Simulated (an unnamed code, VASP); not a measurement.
**Cross-check of InSe between VASP and the unnamed code**

Wanted: the spread between two codes on one cell, functional and k mesh. The cell is taken from a series of VASP runs on this material, whose earlier steps may have relaxed, scaled or displaced it; both programs get it as it stands. Other levels of theory on this material are compared in a session of their own.

Main program and level: unnamed code; plane waves, with VASP 6.6.1 beside it; band structure at HSE06.

## (1) Set-up

Symmetry: P-6m2, No. 187, hexagonal system. The conventional cell has a = 4.047 Å, b = 4.047 Å, c = 18.052 Å, α = 90.00°, β = 90.00°, γ = 120.00°. Nearest to In lie 3 Se at 2.65 Å and 1 In at 2.79 Å. Nearest to Se lie 3 In at 2.65 Å. Nearest to Se lie 3 In at 2.65 Å. Farther neighbours and most contacts between anions are not listed.

## (2) VASP: band structure, HSE06

The same path points are solved in both programs, so levels can be compared one by one.

Lines of VASP's logs that name or quote its potential files are left out.

The run reads the wave functions of an earlier VASP run, which isn't shown here.

INCAR reads:

```
SYSTEM = InSe
PREC = Accurate
ENCUT = 350
EDIFF = 1E-06
NELM = 100
ISMEAR = 0
SIGMA = 0.03
LREAL = .FALSE.
ALGO = Normal
LHFCALC = .TRUE.
AEXX = 0.25
GGA = PE
HFSCREEN = 0.2
LASPH = .TRUE.
NBANDS = 47
PRECFOCK = Fast
LORBIT = 11
LWAVE = .FALSE.
LCHARG = .FALSE.
KPAR = 2
```

POSCAR reads:

```
InSe
1.0
    4.0473293151      0.0000000000      0.0000000000
   -2.0236646576      3.5050900044      0.0000000000
    0.0000000000      0.0000000000     18.0520649100
In Se
4 4
Direct
    0.3333333333      0.6666666667      0.0773904900
    0.3333333333      0.6666666667      0.9226095100
    0.0000000000      0.0000000000      0.4226063200
    0.0000000000      0.0000000000      0.5773936800
    0.3333333333      0.6666666667      0.3529842800
    0.3333333333      0.6666666667      0.6470157200
    0.6666666667      0.3333333333      0.1469999300
    0.6666666667      0.3333333333      0.8530000700
```

KPOINTS reads:

```
Automatic mesh
0
Gamma
4 4 1
0 0 0
```

KPOINTS_OPT reads:

```
Line mode
8
Line-mode
Reciprocal
  0.00000000   0.00000000   0.00000000 GAMMA
  0.50000000   0.00000000   0.00000000 M

  0.50000000   0.00000000   0.00000000 M
  0.33333333   0.33333333   0.00000000 K

  0.33333333   0.33333333   0.00000000 K
  0.00000000   0.00000000   0.00000000 GAMMA

  0.00000000   0.00000000   0.00000000 GAMMA
  0.00000000   0.00000000   0.50000000 A

  0.00000000   0.00000000   0.50000000 A
  0.50000000   0.00000000   0.50000000 L

  0.50000000   0.00000000   0.50000000 L
  0.33333333   0.33333333   0.50000000 H

  0.33333333   0.33333333   0.50000000 H
  0.00000000   0.00000000   0.50000000 A

  0.50000000   0.00000000   0.50000000 L
  0.50000000   0.00000000   0.00000000 M

  0.33333333   0.33333333   0.00000000 K
  0.33333333   0.33333333   0.50000000 H
```

The projector-augmented-wave data sets are In_d and Se (PBE family, release 64).

Command:

```console
$ mpirun -np 4 vasp_std
```

Numbers of over 12 decimals in the logs are rounded to 6 here.

Log:

```text
[banner, memory and clock lines left out]
running    4 mpi-ranks, on    1 nodes
 distrk:  each k-point on    2 cores,    2 groups
 distr:  one band on    1 cores,    2 groups

 POSCAR found type information on POSCAR InSe
 POSCAR found :  2 types and       8 ions
 LDA part: xc-table for (Slater+PW92), standard interpolation
|                                                                             |
|           W    W    AA    RRRRR   N    N  II  N    N   GGGG   !!!           |
|           W    W   A  A   R    R  NN   N  II  NN   N  G    G  !!!           |
|           W    W  A    A  R    R  N N  N  II  N N  N  G       !!!           |
|           W WW W  AAAAAA  RRRRR   N  N N  II  N  N N  G  GGG   !            |
|           WW  WW  A    A  R   R   N   NN  II  N   NN  G    G                |
|           W    W  A    A  R    R  N    N  II  N    N   GGGG   !!!           |
|                                                                             |
|     The number of bands has been changed from the values supplied in        |
|     The orbitals not found in the WAVECAR file will be initialized with     |
|     random numbers, which is usually adequate. For correlated               |
|     calculations, however, you should redo the groundstate calculation.     |
|     I found NBANDS = 47. Now, NBANDS = 48.                                  |
|                                                                             |

 found WAVECAR, reading the header
  number of bands has changed, file:    47 present:    48
  trying to continue reading WAVECAR, but it might fail
 POSCAR, INCAR and KPOINTS ok, starting setup
 FFT: planning ... GRIDC
 FFT: planning ... GRID_SOFT
 FFT: planning ... GRID
 reading WAVECAR
 random initialization beyond band           47
 the WAVECAR file was read successfully
 initial charge from wavefunction
 entering main loop
       N       E                     dE             d eps       ncg     rms          rms(c)
DAV:   1    -0.344034509379E+02   -0.34403E+02   -0.47797E+00   480   0.226E+01    0.520E+00
DAV:   2    -0.344348789190E+02   -0.31428E-01   -0.54400E-01   432   0.466E+00    0.618E+00
DAV:   3    -0.344167807171E+02    0.18098E-01   -0.79983E-02   536   0.209E+00    0.623E+00
DAV:   4    -0.344144617589E+02    0.23190E-02   -0.12811E-02   464   0.770E-01    0.407E+00
DAV:   5    -0.344140046039E+02    0.45715E-03   -0.17094E-03   480   0.325E-01    0.247E+00
DAV:   6    -0.344136710482E+02    0.33356E-03   -0.32537E-04   576   0.150E-01    0.151E+00
DAV:   7    -0.344135794065E+02    0.91642E-04   -0.16679E-04   536   0.629E-02    0.921E-01
DAV:   8    -0.344135593984E+02    0.20008E-04   -0.29316E-05   432   0.231E-02    0.564E-01
DAV:   9    -0.344135539965E+02    0.54020E-05   -0.59122E-06   408   0.132E-02    0.343E-01
DAV:  10    -0.344135536463E+02    0.35020E-06   -0.26733E-06   384   0.101E-02
   1 F= -.34413554E+02 E0= -.34413554E+02  d E =-.344704E-20
 Start KPOINTS_OPT (optional k-point list driver)
k-point batch [1-4\72]
       N       E                     dE             ncg
DAV:   1     0.889089850075E+03   -0.72791E+02      384
DAV:   2    -0.200011293280E+04   -0.28892E+04      392
DAV:   3    -0.245805136148E+04   -0.45794E+03      472
DAV:   4    -0.249559176834E+04   -0.37540E+02      464
DAV:   5    -0.249684620301E+04   -0.12544E+01      504
DAV:   6    -0.249689862381E+04   -0.52421E-01      576
DAV:   7    -0.249689962692E+04   -0.10031E-02      560
DAV:   8    -0.249689964990E+04   -0.22984E-04      576
DAV:   9    -0.249689965038E+04   -0.48459E-06      336
[...]
k-point batch [69-72\72]
       N       E                     dE             ncg
DAV:   1     0.632721351334E+03   -0.74566E+04      384
DAV:   2    -0.217860529411E+04   -0.28113E+04      400
DAV:   3    -0.257671546066E+04   -0.39811E+03      448
DAV:   4    -0.260403939973E+04   -0.27324E+02      448
DAV:   5    -0.260524720420E+04   -0.12078E+01      512
DAV:   6    -0.260529391913E+04   -0.46715E-01      584
DAV:   7    -0.260529474782E+04   -0.82869E-03      592
DAV:   8    -0.260529476456E+04   -0.16737E-04      576
DAV:   9    -0.260529476498E+04   -0.42575E-06      296
```

Hardware: 4 MPI ranks of AMD EPYC 9R45 (Zen 5), shared host.

Parts of OUTCAR (step 2):

```text
ion  position               nearest neighbor table
   1  0.333  0.667  0.077-   7 2.65   7 2.65   7 2.65   2 2.79
   2  0.333  0.667  0.923-   8 2.65   8 2.65   8 2.65   1 2.79
   3  0.000  0.000  0.423-   5 2.65   5 2.65   5 2.65   4 2.79
   4  0.000  0.000  0.577-   6 2.65   6 2.65   6 2.65   3 2.79
   5  0.333  0.667  0.353-   3 2.65   3 2.65   3 2.65
   6  0.333  0.667  0.647-   4 2.65   4 2.65   4 2.65
   7  0.667  0.333  0.147-   1 2.65   1 2.65   1 2.65
   8  0.667  0.333  0.853-   2 2.65   2 2.65   2 2.65

  LATTYP: Found a hexagonal cell.
 ALAT       =     4.0473293151
 C/A-ratio  =     4.4602411874

 Subroutine GETGRP returns: Found 12 space group operations
 (whereof 12 operations were pure point group operations)

The static configuration has the point symmetry D_3h.

 Found      4 irreducible k-points:

   k-points           NKPTS =      4   k-points in BZ     NKDIM =     16   number of bands    NBANDS=     48

   dimension x,y,z NGX =    28 NGY =   28 NGZ =  112
   dimension x,y,z NGXF=    56 NGYF=   56 NGZF=  224

   ENCUT  =  350.0 eV  25.72 Ry    5.07 a.u.   6.17  6.17 27.54*2*pi/ulx,y,z

   NELECT =      76.0000    total number of electrons

 k-points in reciprocal lattice and weights: Automatic mesh
   0.00000000  0.00000000  0.00000000       0.062
   0.25000000  0.00000000  0.00000000       0.375
   0.50000000  0.00000000  0.00000000       0.188
   0.25000000  0.25000000  0.00000000       0.375

  exchange ACFDT corr.  =         0.00000000  see jH, gK, PRB 81, 115126

 average (electrostatic) potential at core
       1 -91.8333       2 -91.8333       3 -91.8366       4 -91.8366       5 -51.1329
       6 -51.1329       7 -51.1288       8 -51.1288

 E-fermi :   2.7574

 k-point     1 :       0.0000    0.0000    0.0000
  band No.  band energies     occupation
    ...
     34       1.4467      2.00000
     35       1.4985      2.00000
     36       1.4985      2.00000
     37       1.6065      2.00000
     38       2.5671      2.00000
     39       4.0554      0.00000
     40       4.8420      0.00000
     41       5.6027      0.00000
     42       5.6682      0.00000
     43       7.9181      0.00000
    ...

 k-point     2 :       0.2500    0.0000    0.0000
  band No.  band energies     occupation
    ...
     34       0.8079      2.00000
     35       0.8739      2.00000
     36       0.9583      2.00000
     37       1.8498      2.00000
     38       2.1724      2.00000
     39       5.5580      0.00000
     40       5.5656      0.00000
     41       5.7424      0.00000
     42       5.8737      0.00000
     43       7.7679      0.00000
    ...

 k-point     3 :       0.5000    0.0000    0.0000
  band No.  band energies     occupation
    ...
     34       0.4057      2.00000
     35       0.4242      2.00000
     36       0.5007      2.00000
     37       1.0410      2.00000
     38       1.1697      2.00000
     39       4.9016      0.00000
     40       5.0925      0.00000
     41       5.1352      0.00000
     42       5.3242      0.00000
     43       6.9983      0.00000
    ...

  energy-cutoff  :      350.00
  volume of cell :      256.09
      direct lattice vectors                 reciprocal lattice vectors
     4.047329315  0.000000000  0.000000000     0.247076510  0.142649689  0.000000000
    -2.023664658  3.505090004  0.000000000     0.000000000  0.285299379  0.000000000
     0.000000000  0.000000000 18.052064910     0.000000000  0.000000000  0.055395325

 POSITION                                       TOTAL-FORCE (eV/Angst)
 -----------------------------------------------------------------------------------
     -0.00000      2.33673      1.39706        -0.000000     -0.000000      0.083230
     -0.00000      2.33673     16.65501        -0.000000      0.000000     -0.083230
      0.00000      0.00000      7.62892         0.000000     -0.000000     -0.084310
      0.00000      0.00000     10.42315         0.000000     -0.000000      0.084310
     -0.00000      2.33673      6.37210         0.000000     -0.000000      0.062979
     -0.00000      2.33673     11.67997         0.000000     -0.000000     -0.062979
      2.02366      1.16836      2.65365         0.000000     -0.000000     -0.062664
      2.02366      1.16836     15.39841         0.000000      0.000000      0.062664
 -----------------------------------------------------------------------------------
    total drift:                                0.000011     -0.000089      0.000005

  FREE ENERGIE OF THE ION-ELECTRON SYSTEM (eV)
  ---------------------------------------------------
  free  energy   TOTEN  =       -34.4135536463 eV

  energy  without entropy=      -34.4135536463  energy(sigma->0) =      -34.41355365

 total charge
# of ion       s       p       d       tot
------------------------------------------
    1        0.869   0.674   9.896  11.439
    2        0.869   0.674   9.896  11.439
    3        0.869   0.674   9.896  11.439
    4        0.869   0.674   9.896  11.439
    5        1.477   2.391   0.021   3.890
    6        1.477   2.391   0.021   3.890
    7        1.478   2.391   0.021   3.890
    8        1.478   2.391   0.021   3.890
--------------------------------------------------
tot          9.386  12.262  39.668  61.316

[... 1 further part left out ...]
```

The k-mesh is coarse for exact exchange; levels may shift by about 0.1 eV on a finer one.

(Continued in part 2 of 2.)

[Lines on the potential files, build, host, timing and source positions are cut from VASP's logs without a mark.]

[Logs are printed without paths, hosts, clocks, repeated set-up lines and the standing remarks that a program may print on its own settings, such as how far it seeks lower states.]

[Hosts, paths, dates, database ids (printed as entryN), source tags and the programs' standing remarks are cut or masked in the printed files.]
